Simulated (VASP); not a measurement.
# NbB2: the relaxed cell at several levels, part 2 of 3

How close do the usual functionals, with and without dispersion, come to the cell of NbB2? LASPH is on for some levels and off for others; the table marks which. The start is a cell from a database of measured crystal structures.

VASP 6.6.1, plane waves and PAW; the level of theory is named at each step.

So far. Step 2 (Relaxation with LDA, k-mesh 7×7×6): It ends with forces that vanish by symmetry and a pressure of 0.06 GPa. The volume lies -1.8 % from that of the database's start, which holds the thermal and zero-point expansion of its experiment. The conventional cell has a = 3.071 and c = 3.293 Å.

## (3) Relaxation with PBEsol, k-mesh 7×7×6

This step: PBEsol; plane waves and PAW (Nb_sv, B) (VASP 6.6.1).

PBEsol restores the gradient expansion of exchange and is tuned for the cells of solids.

File INCAR:

```
SYSTEM = NbB2
PREC = Accurate
ENCUT = 520
EDIFF = 1E-06
NELM = 100
ISMEAR = -1
SIGMA = 0.05
LREAL = .FALSE.
ALGO = Normal
GGA = PS
NBANDS = 15
LORBIT = 11
LWAVE = .FALSE.
LCHARG = .FALSE.
KPAR = 4
IBRION = 2
NSW = 60
ISIF = 3
EDIFFG = -0.01
```

File POSCAR:

```
NbB2
1.0
    3.1100000000      0.0000000000      0.0000000000
   -1.5550000000      2.6933390058      0.0000000000
    0.0000000000      0.0000000000      3.2700000000
Nb B
1 2
Direct
    0.0000000000      0.0000000000      0.0000000000
    0.3333333333      0.6666666667      0.5000000000
    0.6666666667      0.3333333333      0.5000000000
```

File KPOINTS:

```
Automatic mesh
0
Gamma
7 7 6
0 0 0
```

The projector-augmented-wave data sets are Nb_sv and B (PBE family, release 64).

Command:

```console
> mpirun -np 4 vasp_std
```

Log:

```text
[banner, memory and clock lines left out]
running    4 mpi-ranks, on    1 nodes
 distrk:  each k-point on    1 cores,    4 groups
 distr:  one band on    1 cores,    1 groups

 POSCAR found type information on POSCAR NbB
 POSCAR found :  2 types and       3 ions
 [... a notice as in an earlier step ...]

 LDA part: xc-table for (Slater+PW92), standard interpolation
 POSCAR, INCAR and KPOINTS ok, starting setup
 FFT: planning ... GRIDC
 FFT: planning ... GRID_SOFT
 FFT: planning ... GRID
 WAVECAR not read
 entering main loop
       N       E                     dE             d eps       ncg     rms          rms(c)
DAV:   1     0.136363654108E+03    0.13636E+03   -0.99049E+03   960   0.124E+03
DAV:   2    -0.242984486304E+02   -0.16066E+03   -0.15614E+03  1184   0.418E+02
DAV:   3    -0.303410405879E+02   -0.60426E+01   -0.59053E+01  1537   0.683E+01
DAV:   4    -0.305596054528E+02   -0.21856E+00   -0.21820E+00  1239   0.124E+01
DAV:   5    -0.305670885920E+02   -0.74831E-02   -0.74820E-02  1594   0.188E+00    0.120E+01
DAV:   6    -0.273631591693E+02    0.32039E+01   -0.12611E+01  1576   0.277E+01    0.298E+00
DAV:   7    -0.273876136997E+02   -0.24455E-01   -0.45683E-01  1209   0.598E+00    0.197E+00
DAV:   8    -0.273866448651E+02    0.96883E-03   -0.52425E-02  1756   0.204E+00    0.265E-01
DAV:   9    -0.273862635511E+02    0.38131E-03   -0.45758E-03  1475   0.642E-01    0.118E-01
DAV:  10    -0.273861786196E+02    0.84931E-04   -0.44775E-04  1290   0.211E-01    0.300E-02
DAV:  11    -0.273861809134E+02   -0.22939E-05   -0.28607E-05  1422   0.652E-02    0.152E-02
DAV:  12    -0.273861789361E+02    0.19773E-05   -0.87235E-06  1359   0.251E-02    0.204E-03
DAV:  13    -0.273861789739E+02   -0.37844E-07   -0.53344E-07   718   0.864E-03
   1 F= -.27386179E+02 E0= -.27380290E+02  d E =-.273862E+02
 curvature:   0.00 expect dE= 0.000E+00 dE for cont linesearch  0.000E+00
 trial: gam= 0.00000 g(F)=  0.163E-50 g(S)=  0.919E-02 ort = 0.000E+00 (trialstep = 0.100E+01)
 search vector abs. value=  0.919E-02
 bond charge predicted
       N       E                     dE             d eps       ncg     rms          rms(c)
DAV:   1    -0.274133653621E+02   -0.27186E-01   -0.10262E+00  1177   0.121E+01    0.106E+00
DAV:   2    -0.273942475531E+02    0.19118E-01   -0.77813E-02  1307   0.319E+00    0.427E-01
DAV:   3    -0.273898689113E+02    0.43786E-02   -0.10815E-02  1503   0.939E-01    0.168E-01
DAV:   4    -0.273897526614E+02    0.11625E-03   -0.23120E-03  1711   0.324E-01    0.104E-01
DAV:   5    -0.273898486570E+02   -0.95996E-04   -0.86230E-05  1332   0.790E-02    0.532E-02
DAV:   6    -0.273899010814E+02   -0.52424E-04   -0.12893E-04  1764   0.727E-02    0.152E-02
DAV:   7    -0.273899027528E+02   -0.16714E-05   -0.35110E-06  1065   0.218E-02    0.200E-03
DAV:   8    -0.273899027115E+02    0.41322E-07   -0.11187E-07   746   0.494E-03
   2 F= -.27389903E+02 E0= -.27384346E+02  d E =-.372374E-02
[...]
3 F= -.27390072E+02 E0= -.27384467E+02  d E =-.389339E-02
[...]
4 F= -.27390808E+02 E0= -.27385245E+02  d E =-.735312E-03
 trial-energy change:   -0.000735  1 .order   -0.000751   -0.003588    0.002087
 step:   0.6074(harm=  0.6110)  dis= 0.00000  next Energy=   -27.391196 (dE=-0.112E-02)
 bond charge predicted
       N       E                     dE             d eps       ncg     rms          rms(c)
DAV:   1    -0.273928638679E+02   -0.20556E-02   -0.77185E-02  1198   0.328E+00    0.310E-01
DAV:   2    -0.273915151123E+02    0.13488E-02   -0.54516E-03  1233   0.869E-01    0.122E-01
DAV:   3    -0.273911942752E+02    0.32084E-03   -0.66733E-04  1582   0.234E-01    0.390E-02
DAV:   4    -0.273911796818E+02    0.14593E-04   -0.17216E-04  1715   0.962E-02    0.260E-02
DAV:   5    -0.273911946965E+02   -0.15015E-04   -0.15810E-05  1572   0.393E-02    0.360E-03
DAV:   6    -0.273911951072E+02   -0.41068E-06   -0.52072E-06  1302   0.138E-02
   5 F= -.27391195E+02 E0= -.27385630E+02  d E =-.112275E-02
 curvature:  -0.43 expect dE=-0.323E-05 dE for cont linesearch -0.375E-07
 trial: gam=-0.01803 g(F)=  0.963E-50 g(S)=  0.750E-05 ort =-0.213E-04 (trialstep = 0.895E+00)
 search vector abs. value=  0.996E-05
 reached required accuracy - stopping structural energy minimisation
```

Elapsed: 7.2 s, on 4 MPI ranks of Intel Xeon 6975P-C (Granite Rapids), shared host; peak memory 0.55 GiB; 26 s of CPU time.

Parts of OUTCAR (step 3):

```text
The static configuration has the point symmetry D_6h.

 Found     32 irreducible k-points:

   NELECT =      19.0000    total number of electrons

 E-fermi :  12.7979

 k-point     1 :       0.0000    0.0000    0.0000
  band No.  band energies     occupation
    ...
      5      -1.7281      2.00000
      6       8.2637      2.00000
      7       8.2637      2.00000
      8       8.2700      2.00000
      9       9.4611      2.00000
     10      13.9151      0.00000
     11      13.9151      0.00000
     12      15.8132      0.00000
     13      15.8132      0.00000
     14      16.9409      0.00000
    ...

 k-point     2 :       0.1429   -0.0000    0.0000
  band No.  band energies     occupation
    ...
      5      -1.3111      2.00000
      6       7.3068      2.00000
      7       8.3727      2.00000
      8       8.5574      2.00000
      9       8.8542      2.00000
     10      13.7147      0.00000
     11      14.1864      0.00000
     12      14.6903      0.00000
     13      14.7812      0.00000
     14      18.1592      0.00000
    ...

  Total        0.0152640      0.0152640     -0.0003515      0.0000000     -0.0000000     -0.0000000
  in kB        0.8958341      0.8958341     -0.0206305      0.0000000     -0.0000000     -0.0000000
  external PRESSURE =       0.5903459 kB  Pullay stress =       0.0000000 kB

  energy-cutoff  :      520.00
  volume of cell :       27.30
      direct lattice vectors                 reciprocal lattice vectors
     3.089108925  0.000000000  0.000000000     0.323717947  0.186898644 -0.000000000
    -1.544554463  2.675246805  0.000000000     0.000000000  0.373797288 -0.000000000
     0.000000000  0.000000000  3.303352190     0.000000000 -0.000000000  0.302722793

 POSITION                                       TOTAL-FORCE (eV/Angst)
 -----------------------------------------------------------------------------------
     -0.00000      0.00000      0.00000        -0.000000     -0.000000     -0.000000
     -0.00000      1.78350      1.65168        -0.000000     -0.000000      0.000000
      1.54455      0.89175      1.65168         0.000000      0.000000     -0.000000
 -----------------------------------------------------------------------------------
    total drift:                               -0.000000      0.000000     -0.000000

  FREE ENERGIE OF THE ION-ELECTRON SYSTEM (eV)
  ---------------------------------------------------
  free  energy   TOTEN  =       -27.3911951072 eV

  energy  without entropy=      -27.3800652293  energy(sigma->0) =      -27.38563017

 total charge
# of ion       s       p       d       tot
------------------------------------------
    1        2.153   6.057   2.576  10.786
    2        0.666   1.304   0.000   1.970
    3        0.666   1.304   0.000   1.970
--------------------------------------------------
tot          3.485   8.666   2.576  14.727

[... 8 parts as in an earlier step ...]

[... 5 further parts left out ...]
```

CONTCAR:

```
NbB2
   1.00000000000000
     3.0891089254528623    0.0000000000000000    0.0000000000000000
    -1.5445544627264312    2.6752468045292104    0.0000000000000000
     0.0000000000000000    0.0000000000000000    3.3033521895709157
  Nb              B
     1     2
Direct
     0.0000000000000000    0.0000000000000000    0.0000000000000000
     0.3333333332999970    0.6666666667000030    0.5000000000000000
     0.6666666667000030    0.3333333332999970    0.5000000000000000
```

The PAW data sets were made with PBE, which is usual practice but a small mismatch for other functionals.

Relaxation path:

```csv
step,energy less that of the first step (eV),largest force (eV/Å),pressure (GPa),volume (Å³)
1,0.0000,0.0000,-1.18,27.39
2,-0.0037,0.0000,2.00,27.12
3,-0.0039,0.0000,1.46,27.17
4,-0.0046,0.0000,-0.69,27.38
5,-0.0050,0.0000,0.06,27.30
```

```csv
"conventional cell, symmetrised",before,after,change
a (Å),3.110,3.089,-0.7 %
b (Å),3.110,3.089,-0.7 %
c (Å),3.270,3.303,+1.0 %
volume (Å³/atom),9.13,9.10,-0.3 %
```

The relaxed structure:

```xyz
3
Lattice="3.0891 0.0000 0.0000 -1.5446 2.6752 0.0000 0.0000 0.0000 3.3034" Properties=species:S:1:pos:R:3 pbc="T T T"
Nb    0.0000    0.0000    0.0000
B     0.0000    1.7835    1.6517
B     1.5446    0.8917    1.6517
```

Numbers from this step:

```
free energy (TOTEN)             : -27.39 eV
energy at zero smearing         : -27.39 eV
Fermi energy                    : 12.80 eV
pressure                        : 0.05903 GPa
SCF cycles over all ionic steps : 40
```

It ends at 9.100 Å³/atom, -0.3 % from the start, with 0.06 GPa left. The conventional cell has a = 3.089 and c = 3.303 Å.

## (4) Relaxation with r2SCAN, k-mesh 7×7×6

This step: r2SCAN; plane waves and PAW (Nb_sv, B) (VASP 6.6.1).

r2SCAN adds the kinetic-energy density, costs more than a GGA and is run with LASPH.

INCAR: that of step 3 with these lines changed.

```diff
@@ -9,3 +9,4 @@
 ALGO = Normal
-GGA = PS
+METAGGA = R2SCAN
+LASPH = .TRUE.
 NBANDS = 15
```

POSCAR is that of step 3.

KPOINTS is that of step 3.

Command:

```console
> mpirun -np 4 vasp_std
```

Log:

```text
[banner, memory and clock lines left out]
running    4 mpi-ranks, on    1 nodes
[...]
[... a notice as in an earlier step ...]

 LDA part: xc-table for (None), standard interpolation
 POSCAR, INCAR and KPOINTS ok, starting setup
[...]
entering main loop
       N       E                     dE             d eps       ncg     rms          rms(c)
DAV:   1     0.122024967800E+03    0.12202E+03   -0.10165E+04   960   0.128E+03
DAV:   2    -0.441992412259E+02   -0.16622E+03   -0.16135E+03  1184   0.433E+02
DAV:   3    -0.509366521584E+02   -0.67374E+01   -0.65954E+01  1610   0.720E+01
DAV:   4    -0.510983110545E+02   -0.16166E+00   -0.16130E+00  1190   0.108E+01
[...]
DAV:  10    -0.417673400561E+02   -0.14021E-04   -0.33734E-04  1237   0.206E-01    0.320E-02
DAV:  11    -0.417673434756E+02   -0.34194E-05   -0.17380E-05  1427   0.391E-02    0.167E-02
DAV:  12    -0.417673432512E+02    0.22439E-06   -0.33351E-06  1139   0.197E-02
   1 F= -.41767343E+02 E0= -.41761511E+02  d E =-.417673E+02
[... from here on, the cycles between the ionic steps are left out ...]
   2 F= -.41774395E+02 E0= -.41768740E+02  d E =-.705223E-02
   3 F= -.41776540E+02 E0= -.41770865E+02  d E =-.919712E-02
   4 F= -.41780221E+02 E0= -.41774757E+02  d E =-.368033E-02
   5 F= -.41780405E+02 E0= -.41774931E+02  d E =-.386417E-02
[...]
reached required accuracy - stopping structural energy minimisation
```

Wall time 27 s (4 MPI ranks); peak memory 0.57 GiB; 1.7 min of CPU time.

Parts of OUTCAR (step 4):

```text
  Total       -0.0144750     -0.0144750     -0.0255039      0.0000000      0.0000000      0.0000000
  in kB       -0.8365790     -0.8365790     -1.4739924      0.0000000      0.0000000      0.0000000
  external PRESSURE =      -1.0490501 kB  Pullay stress =       0.0000000 kB

 POSITION                                       TOTAL-FORCE (eV/Angst)
 -----------------------------------------------------------------------------------
      0.00000      0.00000      0.00000         0.000000     -0.000000      0.000000
     -0.00000      1.78746      1.66980        -0.000000     -0.000000     -0.000000
      1.54799      0.89373      1.66980         0.000000      0.000000      0.000000
 -----------------------------------------------------------------------------------
    total drift:                               -0.000000      0.000000      0.000000

  FREE ENERGIE OF THE ION-ELECTRON SYSTEM (eV)
  ---------------------------------------------------
  free  energy   TOTEN  =       -41.7804045423 eV

  energy  without entropy=      -41.7694583825  energy(sigma->0) =      -41.77493146

[... 2 parts as in an earlier step ...]

[... 2 further parts left out ...]
[key lines of the parts left out:]
E-fermi :  12.8003
```

Relaxation path:

```csv
step,energy less that of the first step (eV),largest force (eV/Å),pressure (GPa),volume (Å³)
1,0.0000,0.0000,3.11,27.39
2,-0.0071,0.0000,-4.10,28.09
3,-0.0092,0.0000,-1.84,27.86
4,-0.0129,0.0000,0.28,27.69
5,-0.0131,0.0000,-0.10,27.72
```

```csv
"conventional cell, symmetrised",before,after,change
a (Å),3.110,3.096,-0.5 %
b (Å),3.110,3.096,-0.5 %
c (Å),3.270,3.340,+2.1 %
volume (Å³/atom),9.13,9.24,+1.2 %
```

Final coordinates:

```xyz
3
Lattice="3.0960 0.0000 0.0000 -1.5480 2.6812 0.0000 0.0000 0.0000 3.3396" Properties=species:S:1:pos:R:3 pbc="T T T"
Nb    0.0000    0.0000    0.0000
B     0.0000    1.7875    1.6698
B     1.5480    0.8937    1.6698
```

It ends at 9.241 Å³/atom, +1.2 % from the start, with -0.10 GPa left. The conventional cell has a = 3.096 and c = 3.340 Å.

## (5) Relaxation with r2SCAN + rVV10, k-mesh 7×7×6

This step: r2SCAN with rVV10; plane waves and PAW (Nb_sv, B) (VASP 6.6.1).

LUSE_VDW switches on a nonlocal correlation term for dispersion.

INCAR: that of step 4 with these lines changed.

```diff
@@ -10,2 +10,6 @@
 METAGGA = R2SCAN
+LUSE_VDW = .TRUE.
+IVDW_NL = 2
+BPARAM = 11.95
+CPARAM = 0.0093
 LASPH = .TRUE.
```

POSCAR is that of step 4.

KPOINTS is that of step 4.

Command:

```console
> mpirun -np 4 vasp_std
```

Log:

```text
[banner, memory and clock lines left out]
running    4 mpi-ranks, on    1 nodes
[...]
|                                                                             |
|               ----> ADVICE to this user running VASP <----                  |
|                                                                             |
|     You have switched on vdW-DFT.                                           |
|     This routine was written and supplied by Jiri Klimes. We recommend      |
|     that you carefully read and cite the following publications:            |
|       J. Klimes, D.R. Bowler, A. Michelides                                 |
|          J. Phys.: Cond Matt. 22 022201 (2010)                              |
|       J. Klimes, D.R. Bowler, A. Michelides                                 |
|          Phys. Rev. B. 83, 195131 (2011)                                    |
|     and references therein.                                                 |
|                                                                             |

[...]
DAV:  11    -0.415631678403E+02   -0.34439E-05   -0.17085E-05  1434   0.389E-02    0.164E-02
Total rVV10 correction in eV:      0.2040267    19.3708096
Total rVV10 correction in eV:      0.2040267    19.3708096
Total rVV10 correction in eV:      0.2040267    19.3708096
Total rVV10 correction in eV:      0.2040267    19.3708096
DAV:  12    -0.415631675617E+02    0.27852E-06   -0.31248E-06  1061   0.195E-02
Total rVV10 correction in eV:      0.2040311    19.3708096
Total rVV10 correction in eV:      0.2040311    19.3708096
Total rVV10 correction in eV:      0.2040311    19.3708096
Total rVV10 correction in eV:      0.2040311    19.3708096
Total rVV10 correction in eV:      0.2040291    19.3708096
Total rVV10 correction in eV:      0.2040291    19.3708096
Total rVV10 correction in eV:      0.2040291    19.3708096
Total rVV10 correction in eV:      0.2040291    19.3708096
   1 F= -.41563168E+02 E0= -.41557353E+02  d E =-.415632E+02
[... from here on, the cycles between the ionic steps are left out ...]
   2 F= -.41570811E+02 E0= -.41565211E+02  d E =-.764313E-02
   3 F= -.41571225E+02 E0= -.41565606E+02  d E =-.805766E-02
   4 F= -.41573232E+02 E0= -.41567794E+02  d E =-.200649E-02
   5 F= -.41574007E+02 E0= -.41568553E+02  d E =-.278197E-02
[...]
reached required accuracy - stopping structural energy minimisation
```

It took 71 s on 4 MPI ranks; peak memory 0.86 GiB.

From OUTCAR (step 5):

```text
  Total       -0.0031317     -0.0031317     -0.0247315      0.0000000     -0.0000000      0.0000000
  in kB       -0.1815682     -0.1815682     -1.4338895      0.0000000     -0.0000000      0.0000000
  external PRESSURE =      -0.5990086 kB  Pullay stress =       0.0000000 kB

 POSITION                                       TOTAL-FORCE (eV/Angst)
 -----------------------------------------------------------------------------------
      0.00000      0.00000      0.00000        -0.000000      0.000000     -0.000000
     -0.00000      1.78616      1.66696         0.000000      0.000000      0.000000
      1.54686      0.89308      1.66696        -0.000000     -0.000000     -0.000000
 -----------------------------------------------------------------------------------
    total drift:                               -0.000000      0.000000     -0.000000

  FREE ENERGIE OF THE ION-ELECTRON SYSTEM (eV)
  ---------------------------------------------------
  free  energy   TOTEN  =       -41.5740071897 eV

  energy  without entropy=      -41.5630981322  energy(sigma->0) =      -41.56855266

[... 2 parts as in an earlier step ...]

[... 2 further parts left out ...]
[key lines of the parts left out:]
E-fermi :  12.8408
```

Relaxation path:

```csv
step,energy less that of the first step (eV),largest force (eV/Å),pressure (GPa),volume (Å³)
1,0.0000,0.0000,2.18,27.39
2,-0.0076,0.0000,-2.88,27.88
3,-0.0081,0.0000,-1.97,27.79
4,-0.0101,0.0000,0.90,27.55
5,-0.0108,0.0000,-0.06,27.63
```

```csv
"conventional cell, symmetrised",before,after,change
a (Å),3.110,3.094,-0.5 %
b (Å),3.110,3.094,-0.5 %
c (Å),3.270,3.334,+2.0 %
volume (Å³/atom),9.13,9.21,+0.9 %
```

The relaxed structure:

```xyz
3
Lattice="3.0937 0.0000 0.0000 -1.5469 2.6792 0.0000 0.0000 0.0000 3.3339" Properties=species:S:1:pos:R:3 pbc="T T T"
Nb    0.0000    0.0000    0.0000
B     0.0000    1.7862    1.6670
B     1.5469    0.8931    1.6670
```

It ends at 9.211 Å³/atom, +0.9 % from the start, with -0.06 GPa left. The conventional cell has a = 3.094 and c = 3.334 Å. Against plain r2SCAN, the dispersion term moves a by -0.1 % and c by -0.2 %.

## (6) Relaxation with SCAN, k-mesh 7×7×6

This step: SCAN; plane waves and PAW (Nb_sv, B) (VASP 6.6.1).

SCAN adds the kinetic-energy density; it is numerically more delicate than r2SCAN.

INCAR: that of step 5 with these lines changed.

```diff
@@ -9,7 +9,3 @@
 ALGO = Normal
-METAGGA = R2SCAN
-LUSE_VDW = .TRUE.
-IVDW_NL = 2
-BPARAM = 11.95
-CPARAM = 0.0093
+METAGGA = SCAN
 LASPH = .TRUE.
```

POSCAR is that of step 5.

KPOINTS is that of step 5.

Command:

```console
> mpirun -np 4 vasp_std
```

Log:

```text
[... set-up lines as in an earlier step ...]
 entering main loop
       N       E                     dE             d eps       ncg     rms          rms(c)
DAV:   1     0.112622634445E+03    0.11262E+03   -0.10134E+04   960   0.127E+03
DAV:   2    -0.530623573121E+02   -0.16568E+03   -0.16084E+03  1184   0.431E+02
DAV:   3    -0.598850447732E+02   -0.68227E+01   -0.66692E+01  1649   0.718E+01
DAV:   4    -0.600520626018E+02   -0.16702E+00   -0.16664E+00  1173   0.108E+01
[...]
DAV:  12    -0.502855060271E+02    0.12513E-04   -0.40707E-05  1275   0.624E-02    0.684E-03
DAV:  13    -0.502855087550E+02   -0.27279E-05   -0.45445E-06  1215   0.208E-02    0.374E-03
DAV:  14    -0.502855091075E+02   -0.35248E-06   -0.38242E-06  1277   0.178E-02
   1 F= -.50285509E+02 E0= -.50279967E+02  d E =-.502855E+02
[...]
2 F= -.50299562E+02 E0= -.50293880E+02  d E =-.140531E-01
[...]
3 F= -.50299733E+02 E0= -.50293992E+02  d E =-.142235E-01
[...]
4 F= -.50298974E+02 E0= -.50293108E+02  d E =0.758505E-03
[...]
5 F= -.50301450E+02 E0= -.50295656E+02  d E =-.171704E-02
[...]
reached required accuracy - stopping structural energy minimisation
```

Elapsed: 32 s, on 4 MPI ranks; peak memory 0.57 GiB; 2 min of CPU time.

Parts of OUTCAR (step 6):

```text
  Total       -0.0010817     -0.0010817     -0.0247563      0.0000000     -0.0000000      0.0000000
  in kB       -0.0628195     -0.0628195     -1.4376833      0.0000000     -0.0000000      0.0000000
  external PRESSURE =      -0.5211074 kB  Pullay stress =       0.0000000 kB

 POSITION                                       TOTAL-FORCE (eV/Angst)
 -----------------------------------------------------------------------------------
      0.00000      0.00000      0.00000         0.000000      0.000000     -0.000000
     -0.00000      1.78120      1.67351        -0.000000      0.000000      0.000000
      1.54256      0.89060      1.67351         0.000000     -0.000000     -0.000000
 -----------------------------------------------------------------------------------
    total drift:                               -0.000000      0.000000      0.000000

  FREE ENERGIE OF THE ION-ELECTRON SYSTEM (eV)
  ---------------------------------------------------
  free  energy   TOTEN  =       -50.3014496466 eV

  energy  without entropy=      -50.2898629524  energy(sigma->0) =      -50.29565630

[... 2 parts as in an earlier step ...]

[... 2 further parts left out ...]
[key lines of the parts left out:]
E-fermi :  12.8095
```

It ends at 9.196 Å³/atom, +0.7 % from the start, with -0.05 GPa left. The conventional cell has a = 3.085 and c = 3.347 Å.

(Part 2 of 3 ends here.)

[Lines on the potential files, build, host, timing and source positions are cut from VASP's logs without a mark.]

[Logs are printed without paths, hosts, clocks, repeated set-up lines and the standing remarks that a program may print on its own settings, such as how far it seeks lower states.]

[Hosts, paths, dates, database ids (printed as entryN), source tags and the programs' standing remarks are cut or masked in the printed files.]

[A measured line is paired with the nearest computed mode of its activity, which favours agreement.]

[In band tables of VASP the shares of atoms and orbitals are scaled to a sum of 1 inside the atoms' spheres.]
